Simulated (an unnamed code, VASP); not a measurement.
**MnAs: VASP beside the unnamed code**

One calculation is typed for both programs; each brings its own data sets and cutoff. How far apart do they land?

Calculated with the unnamed code; plane waves, with VASP 6.6.1 beside it; single point at PBEsol.

The database entry behind the starting cell differs from later determinations by our own check (0.1 to 0.3 % short, probably kX units), so it need not match the best structure at ambient conditions.

### Step 1. The starting structure

It takes space group P6_3/mmc (No. 194, hexagonal). Conventional cell: a = 3.710 Å, b = 3.710 Å, c = 5.691 Å, α = 90.00°, β = 90.00°, γ = 120.00°. As has 6 Mn at 2.57 Å nearest. Mn has 6 As at 2.57 Å and 2 Mn at 2.85 Å nearest. Farther neighbours are not listed.

### Step 2. The unnamed code: single point, PBEsol

The unnamed code runs on its default PAW (the set named soft_2) files.

A single point gives forces, pressure and levels at one fixed geometry, so differences don't come from the geometry; what else differs is listed under the comparison.

Contents of input.yaml:

```yaml
crystal:
  lattice:
    - [3.71, 0.0, 0.0]
    - [-1.855, 3.212954248, 0.0]
    - [0.0, 0.0, 5.691]
  atoms:
    - { symbol: As, position: [0.6666666667, 0.3333333333, 0.75] }
    - { symbol: As, position: [0.3333333333, 0.6666666667, 0.25] }
    - { symbol: Mn, position: [0.0, 0.0, 0.5], spin: 4.0 }
    - { symbol: Mn, position: [0.0, 0.0, 0.0], spin: 4.0 }
hamiltonian:
  xc: pbesol
  pseudopotentials: { kind: paw }
magnetization:
  spin_polarized: true
kpoints:
  mp_grid: { grid: [6, 6, 4] }
scf:
  occupations: { method: gaussian, width: 0.05 }
  n_extra_bands: 11
output:
  forces: true
  stress: true
  eigenvalues: true
```

Run with:

```console
$ dft run input.yaml --threads 2 --pin off --max-ram 4608MiB --backend cpu --events-out ev --progress --plain --runs-dir out
```

Numbers of over 12 decimals in the logs are rounded to 6 here.

The program printed:

```text
scf.n_extra_bands = 11 over 30 filled bands (N_el = 60.0): the run solves 41 bands
Engine: dft, x86_64-unknown-linux-gnu
Pseudopotentials: kind: paw
Pseudopotential: As, paw, valence charge 15, recommended cutoff 420 eV (normal), As.paw
Pseudopotential: Mn, paw, valence charge 15, recommended cutoff 420 eV (normal), Mn.paw
Functional definition: PBEsol
  exchange = pbesol_x
  correlation = pbesol_c
Crystal: 4 atoms, lattice volume = 67.837 Å³
Basis set: ecut = 420 eV, 1339 PW (Γ), exchange–correlation on 50×50×80 points (8 copies of the dense FFT grid, shifted against one another)
Bands: 41, of which v1, the nominal top of the filled ones, is band 30 counted from 1 (29 counted from 0)
Symmetry: 24 space group operations
Space group: P63/mmc (ITA 194), of the structure as read, at distance tolerance 4.1e-5 Å
Magnetic group: BNS 194.263 (UNI 1493), of the structure as read, at distance tolerance 4.1e-5 Å
k-points: 21 of 144
Non-local potential: As, projectors of the file, l = 0: 2, l = 1: 2, l = 2: 3, l = 3: 1
Non-local potential: Mn, projectors of the file, l = 0: 3, l = 1: 2, l = 2: 3, l = 3: 1
PAW form: soft (Blöchl's): semilocal exchange-correlation on the pseudo side does not see the compensation charge
PAW frozen core: As, regenerated for the run's functional, and the local potential with it (the file was generated under x = pbe(κ = 0.804, μ = 0.219515), c = pbe(β = 0.066725))
PAW frozen core: Mn, regenerated for the run's functional, and the local potential with it (the file was generated under x = pbe(κ = 0.804, μ = 0.219515), c = pbe(β = 0.066725))
PAW one-centre angular grid: As, 590 points (default); XC on 64 Gauss nodes
PAW one-centre angular grid: Mn, 590 points (default); XC on 64 Gauss nodes
Initial density: superposition of atomic densities (chi_scale 0.1, normalization cell)
Starting moments: Σ|m| = 8 μB on 2 of 4 sites
Initial wavefunctions: pseudopotential atomic-orbital guess
Functional: x = pbesol(κ = 0.804, μ = 0.123457), c = pbesol(β = 0.046)
iter 1 solved again at ethr=1.11e-3 eV; its pass at ethr=3.10e-3 eV (dr2=6.67e-1 eV) is discarded
SCF iter   1: F=—  HF=-17363.496342 eV  |F-HF|=—  |Δ(HF+E_count)|=         —  Δρ=4.50e-2 (↑4.50e-2 ↓2.66e-2)  dr2=6.71e-1  dr2_m=6.61e-1  M=6.366 μB ∫|m|=6.958 μB  β_m=0.30  ethr=1.11e-3  ⟨swp⟩=1.3  Hψ=7856  notcnv=0
Mixer restart at iter 1: flushing history
preconditioner: auto → Resta (q_TF=auto, 2.673 Å⁻¹)  ε∞=8.0  [insulator: Δε(μ)=0.050 eV  Ē_g=8.332 eV  σ=0.050 eV  W_gap=0.52  n_scr=22 (ndim 8)  ℏωp=22.1 eV  f_vac=0.000  D(μ)=2.12/eV (n_scr^D=22)  ε∞_Penn≈8.0]
spin=Collinear: Resta preconditioning applied to the charge; magnetization (m = ρ↑ − ρ↓) channel mixes plain (no charge-response kernel on spin).
SCF iter   2: F=—  HF=-17363.300293 eV  |F-HF|=—  |Δ(HF+E_count)|=   1.96e-1  Δρ=2.31e-2 (↑1.89e-2 ↓2.31e-2)  dr2=2.28e-1  dr2_m=2.17e-1  M=6.392 μB ∫|m|=7.064 μB  β_m=0.43  ethr=1.11e-3  ⟨swp⟩=2.0  Hψ=2298  notcnv=0
preconditioner: auto → Kerker (q_TF=auto, 2.673 Å⁻¹)  [metal: Δε(μ)=0.041 eV  Ē_g=8.302 eV  σ=0.050 eV  W_gap=0.41  n_scr=22 (ndim 8)  ℏωp=22.1 eV  f_vac=0.000  D(μ)=2.34/eV (n_scr^D=22)]
spin=Collinear: Kerker preconditioning applied to the charge; magnetization (m = ρ↑ − ρ↓) channel mixes plain (no charge-response kernel on spin).
SCF iter   3: F=—  HF=-17363.735448 eV  |F-HF|=—  |Δ(HF+E_count)|=         —  Δρ=1.82e-2 (↑7.48e-3 ↓1.82e-2)  dr2=3.47e-1  dr2_m=6.46e-2  M=6.307 μB ∫|m|=7.032 μB  β_m=0.43  ethr=3.80e-4  ⟨swp⟩=2.0  Hψ=2452  notcnv=0  defer=96
Mixer restart at iter 3: flushing history
SCF iter   4: F=—  HF=-17364.038189 eV  |F-HF|=—  |Δ(HF+E_count)|=   3.03e-1  Δρ=1.25e-2 (↑6.55e-3 ↓1.25e-2)  dr2=1.75e-1  dr2_m=3.97e-2  M=6.262 μB ∫|m|=6.982 μB  β_m=0.72  ethr=3.80e-4  ⟨swp⟩=2.1  Hψ=2310  notcnv=0  defer=127
SCF iter   5: F=—  HF=-17364.168785 eV  |F-HF|=—  |Δ(HF+E_count)|=   1.31e-1  Δρ=3.68e-3 (↑3.68e-3 ↓2.16e-3)  dr2=3.63e-2  dr2_m=6.17e-4  M=6.203 μB ∫|m|=6.937 μB  β_m=0.66  ethr=2.92e-4  ⟨swp⟩=2.2  Hψ=2550  notcnv=0  defer=133
SCF iter   6: F=—  HF=-17364.147126 eV  |F-HF|=—  |Δ(HF+E_count)|=   2.17e-2  Δρ=2.56e-3 (↑2.37e-3 ↓2.56e-3)  dr2=9.39e-3  dr2_m=2.46e-4  M=6.193 μB ∫|m|=6.907 μB  β_m=0.83  ethr=6.06e-5  ⟨swp⟩=2.3  Hψ=2786  notcnv=0  defer=137
SCF iter   7: F=—  HF=-17364.162122 eV  |F-HF|=—  |Δ(HF+E_count)|=   1.50e-2  Δρ=1.59e-3 (↑1.03e-3 ↓1.59e-3)  dr2=3.59e-3  dr2_m=1.42e-4  M=6.223 μB ∫|m|=6.933 μB  β_m=0.92  ethr=1.57e-5  ⟨swp⟩=2.0  Hψ=2442  notcnv=0  defer=145
SCF iter   8: F=—  HF=-17364.164096 eV  |F-HF|=—  |Δ(HF+E_count)|=   1.97e-3  Δρ=7.12e-4 (↑7.12e-4 ↓2.94e-4)  dr2=7.11e-4  dr2_m=3.70e-5  M=6.239 μB ∫|m|=6.955 μB  β_m=0.96  ethr=5.99e-6  ⟨swp⟩=2.0  Hψ=3220  notcnv=0  defer=146
SCF iter   9: F=—  HF=-17364.164013 eV  |F-HF|=—  |Δ(HF+E_count)|=   8.26e-5  Δρ=2.60e-4 (↑2.60e-4 ↓1.36e-4)  dr2=1.17e-4  dr2_m=3.12e-6  M=6.239 μB ∫|m|=6.954 μB  β_m=0.80  ethr=1.19e-6  ⟨swp⟩=2.0  Hψ=2357  notcnv=0  defer=146
SCF iter  10: F=—  HF=-17364.163980 eV  |F-HF|=—  |Δ(HF+E_count)|=   3.33e-5  Δρ=5.24e-5 (↑4.79e-5 ↓5.24e-5)  dr2=3.22e-6  dr2_m=1.03e-6  M=6.238 μB ∫|m|=6.952 μB  β_m=0.90  ethr=1.95e-7  ⟨swp⟩=2.0  Hψ=2633  notcnv=0  defer=146
SCF iter  11: F=—  HF=-17364.163982 eV  |F-HF|=—  |Δ(HF+E_count)|=   2.18e-6  Δρ=1.72e-5 (↑9.13e-6 ↓1.72e-5)  dr2=4.65e-7  dr2_m=3.77e-8  M=6.238 μB ∫|m|=6.952 μB  β_m=0.95  ethr=5.36e-9  ⟨swp⟩=2.3  Hψ=2356  notcnv=0  defer=146
SCF iter  12: F=—  HF=-17364.163982 eV  |F-HF|=—  |Δ(HF+E_count)|=   2.60e-7  Δρ=9.41e-6 (↑9.41e-6 ↓3.76e-6)  dr2=1.13e-7  dr2_m=6.78e-9  M=6.237 μB ∫|m|=6.952 μB  β_m=0.97  ethr=7.76e-10  ⟨swp⟩=2.0  Hψ=2083  notcnv=0  defer=146
SCF iter  13: F=—  HF=-17364.163982 eV  |F-HF|=—  |Δ(HF+E_count)|=   1.40e-8  Δρ=1.35e-6 (↑1.35e-6 ↓9.79e-7)  dr2=3.68e-9  dr2_m=1.22e-10  M=6.237 μB ∫|m|=6.952 μB  β_m=0.99  ethr=1.88e-10  ⟨swp⟩=2.0  Hψ=2047  notcnv=0  defer=146
SCF iter  14: F=-17364.163982 eV  HF=-17364.163982 eV  |F-HF|=1.72e-9  |Δ(HF+E_count)|=  9.46e-11  Δρ=8.77e-7 (↑7.47e-7 ↓8.77e-7)  dr2=1.98e-9  dr2_m=1.09e-11  M=6.237 μB ∫|m|=6.952 μB  ethr=6.14e-12  ⟨swp⟩=7.0  Hψ=6447  notcnv=0
SCF 1 converged in 14 iterations: F = -17364.163982 eV  dr2 = 1.98e-9
  greatest PAW one-centre occupation: 1.002 electrons in one spin orbital (limit 2), on the Mn atom at site 2 (counted from 0), in its partial waves of l = 1
SCF converged after 14 iterations
Magnetization: 6.2374 μB (33.1187 up, 26.8813 down)
Absolute magnetization: 6.9493 μB (∫|ρ↑−ρ↓|, with the PAW one-centre terms)
Spin contamination: 0.2390 ħ² per cell (⟨S²⟩ above its minimum at these occupations)
Per-site moments (μB) at R_I (Å): [(-0.117637, 1.060715), (-0.117637, 1.060715), (3.123556, 1.060715), (3.123556, 1.060715)]
Free energy (F): -17364.163982 eV
Harris-Foulkes:  -17364.163982 eV  (|F-HF|=1.72e-9)
Internal energy: -17364.161446 eV  (E = F + TS)
E sigma→0 (E₀):  -17364.162714 eV
Entropy (-TS):   -0.002537 eV (-0.634 meV/atom)
Fermi energy:    13.166641 eV
--- Per-component energies (eV) ---
  E_band       = -921.285095
  E_kinetic    = 812.907950
  E_local      = -7134.832560  (includes V_loc(G=0)·N_el)
  E_nonlocal   = -840.669290
  E_hartree    = 3416.038596
  E_xc         = -381.153426
  E_vxc        = -446.153737  (∫ρ·V_xc dr)
  E_paw        = -6133.968005  (= ΣΔE_a)
  E_vpaw       = -144.617442  (= ΣTr[D̂ρ^β])
  E_aug_tail   = -0.000007  (compensation charges beyond the density's cutoff)
  E_ewald      = -7104.756863
  E_core_change = 2.272158  (= ΣΔE_core)
  E_smearing   = -0.002537  (= −TS)
  E_closure    = -0.000000  (closes the sum)
  Σ components = -17364.163982   (vs F -17364.163982, Δ=0.00e0)
--- Forces (eV/Å), atoms counted from 1 ---
  atom   1  As    -0.00000000     0.00000000     0.00000000
  atom   2  As    -0.00000000    -0.00000000    -0.00000000
  atom   3  Mn     0.00000000    -0.00000000     0.00000000
  atom   4  Mn    -0.00000000     0.00000000    -0.00000000
  max |Σ_I F_I| component: 3.47e-18 eV/Å
--- Stress (GPa, compression-positive) ---
       -7.779304      -0.000000       0.000000
       -0.000000      -7.779304      -0.000000
        0.000000      -0.000000     -10.560796
  P = ⅓ Tr σ = -8.7065 GPa (-87.065 kbar)
--- Band table (eV; the first three rows and the last of 42) ---
  k-point 0 ↑: bands = [... 26 lower, 10.4504, 10.4504, 11.3291, 11.3291, 12.6995, 13.6790, 13.6790, 14.6072, ... 7 higher]
  k-point 1 ↑: bands = [... 26 lower, 10.3468, 10.3468, 11.0341, 11.0341, 12.3786, 13.3094, 14.2308, 14.2308, ... 7 higher]
  k-point 2 ↑: bands = [... 26 lower, 10.6335, 10.6335, 10.6335, 10.6335, 12.1001, 12.1001, 15.1637, 15.1637, ... 7 higher]
  k-point 20 ↓: bands = [... 26 lower, 13.5603, 13.5603, 13.7002, 13.7002, 14.3116, 14.3116, 14.5923, 14.5923, ... 7 higher]
```

Elapsed: 2.7 s, on 2 threads of Intel Xeon 6975P-C (Granite Rapids), shared host; peak memory 0.5 GiB; 5.1 s of CPU time.

The column dr2 measures how far the density is from self-consistency, as an energy; F and HF (Harris–Foulkes) agree once it is small.

The run ends at a pressure of -8.71 GPa.

### Step 3. VASP: single point, PBEsol

The same cell, functional, mesh and smearing now go to VASP, with its own data sets and cutoff.

Lines of VASP's logs that name or quote its potential files are left out.

Contents of INCAR:

```
SYSTEM = MnAs
PREC = Accurate
ENCUT = 400
EDIFF = 1E-05
NELM = 100
ISMEAR = 0
SIGMA = 0.05
LREAL = .FALSE.
ALGO = Normal
GGA = PS
NBANDS = 26
ISPIN = 2
MAGMOM = 0 0 4 4
LMAXMIX = 4
LORBIT = 11
LWAVE = .FALSE.
LCHARG = .FALSE.
KPAR = 4
```

Contents of POSCAR:

```
MnAs
1.0
    3.7100000000      0.0000000000      0.0000000000
   -1.8550000000      3.2129542480      0.0000000000
    0.0000000000      0.0000000000      5.6910000000
As Mn
2 2
Direct
    0.6666666667      0.3333333333      0.7500000000
    0.3333333333      0.6666666667      0.2500000000
    0.0000000000      0.0000000000      0.5000000000
    0.0000000000      0.0000000000      0.0000000000
```

Contents of KPOINTS:

```
Automatic mesh
0
Gamma
6 6 4
0 0 0
```

Potentials, in the order of the species: As and Mn_pv (PBE family, release 64).

Run with:

```console
$ mpirun -np 4 vasp_std
```

The program printed:

```text
[banner, memory and clock lines left out]
running    4 mpi-ranks, on    1 nodes
 distrk:  each k-point on    1 cores,    4 groups
 distr:  one band on    1 cores,    1 groups

 POSCAR found type information on POSCAR AsMn
 POSCAR found :  2 types and       4 ions
|                                                                             |
|               ----> ADVICE to this user running VASP <----                  |
|                                                                             |
|     You enforced a specific xc type in the INCAR file but a different       |
|     [... a line on the potential file left out ...]
|     I HOPE YOU KNOW WHAT YOU ARE DOING!                                     |
|                                                                             |

 LDA part: xc-table for (Slater+PW92), standard interpolation
 POSCAR, INCAR and KPOINTS ok, starting setup
 FFT: planning ... GRIDC
 FFT: planning ... GRID_SOFT
 FFT: planning ... GRID
 WAVECAR not read
 entering main loop
       N       E                     dE             d eps       ncg     rms          rms(c)
DAV:   1     0.291609436807E+03    0.29161E+03   -0.17738E+04  2448   0.125E+03
DAV:   2    -0.148383648059E+02   -0.30645E+03   -0.29383E+03  2236   0.368E+02
DAV:   3    -0.327642472334E+02   -0.17926E+02   -0.17417E+02  2514   0.946E+01
DAV:   4    -0.331798096853E+02   -0.41556E+00   -0.41313E+00  2454   0.133E+01
DAV:   5    -0.331846751848E+02   -0.48655E-02   -0.48638E-02  2428   0.174E+00    0.189E+01
DAV:   6    -0.340167227954E+02   -0.83205E+00   -0.39681E+01  2300   0.632E+01    0.223E+01
DAV:   7    -0.301523378889E+02    0.38644E+01   -0.17251E+01  2272   0.456E+01    0.599E+00
DAV:   8    -0.302571446900E+02   -0.10481E+00   -0.11704E+00  2298   0.629E+00    0.315E+00
DAV:   9    -0.302530072401E+02    0.41374E-02   -0.17496E-01  2332   0.341E+00    0.158E+00
DAV:  10    -0.302513979347E+02    0.16093E-02   -0.23423E-02  2348   0.977E-01    0.893E-01
DAV:  11    -0.302544464821E+02   -0.30485E-02   -0.85982E-03  2348   0.822E-01    0.266E-01
DAV:  12    -0.302547694594E+02   -0.32298E-03   -0.13791E-03  2488   0.284E-01    0.572E-02
DAV:  13    -0.302547514378E+02    0.18022E-04   -0.10459E-04  2376   0.673E-02    0.385E-02
DAV:  14    -0.302547580048E+02   -0.65671E-05   -0.37732E-05  2070   0.511E-02
   1 F= -.30254758E+02 E0= -.30253333E+02  d E =-.284928E-02  mag=     6.2268
```

From OUTCAR (step 3):

```text
ion  position               nearest neighbor table
   1  0.667  0.333  0.750-   3 2.57   4 2.57   3 2.57   4 2.57   3 2.57   4 2.57
   2  0.333  0.667  0.250-   3 2.57   4 2.57   3 2.57   4 2.57   3 2.57   4 2.57
   3  0.000  0.000  0.500-   1 2.57   2 2.57   2 2.57   1 2.57   1 2.57   2 2.57   4 2.85   4 2.85

  LATTYP: Found a hexagonal cell.
 ALAT       =     3.7100000000
 C/A-ratio  =     1.5339622642

 Subroutine GETGRP returns: Found 24 space group operations
 (whereof 12 operations were pure point group operations)

The static configuration has the point symmetry D_3d.
 The point group associated with its full space group is D_6h.

 Found     21 irreducible k-points:

   k-points           NKPTS =     21   k-points in BZ     NKDIM =     21   number of bands    NBANDS=     26

   dimension x,y,z NGX =    24 NGY =   24 NGZ =   40
   dimension x,y,z NGXF=    48 NGYF=   48 NGZF=   80

   ENCUT  =  400.0 eV  29.40 Ry    5.42 a.u.   6.05  6.05  9.28*2*pi/ulx,y,z

   NELECT =      36.0000    total number of electrons

 k-points in reciprocal lattice and weights: Automatic mesh
   0.00000000  0.00000000  0.00000000       0.007
   0.16666667  0.00000000  0.00000000       0.042
   0.33333333 -0.00000000  0.00000000       0.042
   0.50000000  0.00000000  0.00000000       0.021
   0.16666667  0.16666667  0.00000000       0.042
   0.33333333  0.16666667  0.00000000       0.083
   0.33333333  0.33333333  0.00000000       0.014
   0.00000000  0.00000000  0.25000000       0.014
   0.16666667  0.00000000  0.25000000       0.083
[...]
0.33333333  0.16666667  0.50000000       0.083
   0.33333333  0.33333333  0.50000000       0.014

 average (electrostatic) potential at core
       1 -47.8884       2 -47.8884       3 -68.0133       4 -68.0133

 E-fermi :   6.7001

 spin component 1
 k-point     1 :       0.0000    0.0000    0.0000
  band No.  band energies     occupation
    ...
     15       3.9808      1.00000
     16       3.9808      1.00000
     17       4.8579      1.00000
     18       4.8579      1.00000
     19       6.2343      1.00000
     20       7.2380      0.00000
     21       7.2380      0.00000
     22       8.1634      0.00000
     23       9.5282      0.00000
     24       9.5282      0.00000
    ...

 k-point     2 :       0.1667    0.0000    0.0000
  band No.  band energies     occupation
    ...
     17       4.7508      1.00000
     18       4.8471      1.00000
     19       5.7550      1.00000
     20       6.1603      1.00000
     21       6.6904      0.60849
     22       7.9597      0.00000
     23       8.5213      0.00000
     24       9.5148      0.00000
     25      11.6801      0.00000
     26      13.1854      0.00000

 k-point     3 :       0.3333   -0.0000    0.0000
  band No.  band energies     occupation
    ...
     18       4.8266      1.00000
     19       4.8524      1.00000
     20       5.5402      1.00000
     21       5.7786      1.00000
     22       6.5440      0.99999
     23       8.2834      0.00000
     24       9.7109      0.00000
     25      11.3503      0.00000
     26      12.3018      0.00000

 k-point     4 :       0.5000    0.0000    0.0000
  band No.  band energies     occupation
    ...
     18       4.5797      1.00000
     19       4.6112      1.00000
     20       4.8182      1.00000
     21       5.0838      1.00000
     22       6.1130      1.00000
     23       7.7370      0.00000
     24       9.8237      0.00000
     25      11.3604      0.00000
     26      11.4727      0.00000

 k-point     5 :       0.1667    0.1667    0.0000
  band No.  band energies     occupation
    ...
     17       4.6635      1.00000
     18       4.8151      1.00000
     19       4.8743      1.00000
     20       5.6168      1.00000
     21       5.9916      1.00000
     22       8.0106      0.00000
     23       8.0992      0.00000
     24       8.5266      0.00000
     25      11.7572      0.00000
     26      13.3142      0.00000

 k-point     6 :       0.3333    0.1667    0.0000
  band No.  band energies     occupation
    ...
     17       4.6073      1.00000
     18       4.7290      1.00000
     19       4.7910      1.00000
     20       4.8300      1.00000
     21       5.4806      1.00000
     22       6.7577      0.05166
     23       7.6162      0.00000
     24       8.0822      0.00000
     25      10.4647      0.00000
     26      12.8499      0.00000

  Total       -3.4114109     -3.4114109     -4.5310650      0.0000000      0.0000000     -0.0000000
  in kB      -80.5707812    -80.5707812   -107.0147978      0.0000000      0.0000000     -0.0000000
  external PRESSURE =     -89.3854534 kB  Pullay stress =       0.0000000 kB

  energy-cutoff  :      400.00
  volume of cell :       67.84
      direct lattice vectors                 reciprocal lattice vectors
     3.710000000  0.000000000  0.000000000     0.269541779  0.155620019  0.000000000
    -1.855000000  3.212954248  0.000000000     0.000000000  0.311240037  0.000000000
     0.000000000  0.000000000  5.691000000     0.000000000  0.000000000  0.175716043

 POSITION                                       TOTAL-FORCE (eV/Angst)
 -----------------------------------------------------------------------------------
      1.85500      1.07098      4.26825        -0.000000      0.000000      0.000000
     -0.00000      2.14197      1.42275         0.000000      0.000000      0.000000
      0.00000      0.00000      2.84550        -0.000000      0.000000      0.000000
      0.00000      0.00000      0.00000        -0.000000      0.000000      0.000000
 -----------------------------------------------------------------------------------
    total drift:                               -0.000000      0.000000     -0.000000

  FREE ENERGIE OF THE ION-ELECTRON SYSTEM (eV)
  ---------------------------------------------------
  free  energy   TOTEN  =       -30.2547580048 eV

  energy  without entropy=      -30.2519087236  energy(sigma->0) =      -30.25333336

 total charge
# of ion       s       p       d       tot
------------------------------------------
    1        1.229   1.500   0.050   2.778
    2        1.229   1.500   0.050   2.778
    3        0.283   6.242   5.059  11.584
    4        0.283   6.242   5.059  11.584
--------------------------------------------------
tot          3.024  15.484  10.217  28.724

 magnetization (x)
# of ion       s       p       d       tot
------------------------------------------
    1        0.010  -0.139   0.008  -0.122
    2        0.010  -0.139   0.008  -0.122
    3        0.035   0.023   3.112   3.170
    4        0.035   0.023   3.112   3.170
--------------------------------------------------
tot          0.090  -0.233   6.239   6.096

[... 6 further parts left out ...]
```

The magnetic state follows from one typed start and may not be the lowest. The k-mesh is coarse for a metal. LASPH is off, so gradient terms of the non-spherical density inside the spheres are left out; for open d or f shells this can shift gaps and moments.

### Step 4. Comparison

Known differences besides the PAW data sets themselves: the data sets hold 60 valence electrons in the unnamed code (default PAW (the set named soft_2) files) and 36 in VASP; the cutoff is 420 eV in the unnamed code and 400 eV in VASP; the unnamed code makes its cores anew for this functional, VASP keeps those of its PBE data sets; VASP leaves aspherical gradient terms in its spheres out (LASPH is not set), the unnamed code keeps them; site moments are counted in spheres of each program's own size. Total energies have different zeros and are not compared.

Compared:

```tsv
quantity	unnamed code	VASP	difference
pressure (GPa)	-8.71	-8.94	+0.23
total moment (μB)	6.24	6.23	+0.01
moment on Mn4 (μB)	3.12	3.17	-0.05
moment on Mn3 (μB)	3.12	3.17	-0.05
moment on As2 (μB)	-0.12	-0.12	0.00
moment on As1 (μB)	-0.12	-0.12	0.00
```

### Step 5. Results

```
difference in moment on Mn4 (single point, PBEsol) : -0.046 μB
```

The difference in moment on Mn4 is -0.046 μB (single point, PBEsol). Differences of this kind measure data sets and numerical settings, not the functional's error against experiment.

[Lines on the potential files, build, host, timing and source positions are cut from VASP's logs without a mark.]

[Logs are printed without paths, hosts, clocks, repeated set-up lines and the standing remarks that a program may print on its own settings, such as how far it seeks lower states.]

[Hosts, paths, dates, database ids (printed as entryN), source tags and the programs' standing remarks are cut or masked in the printed files.]
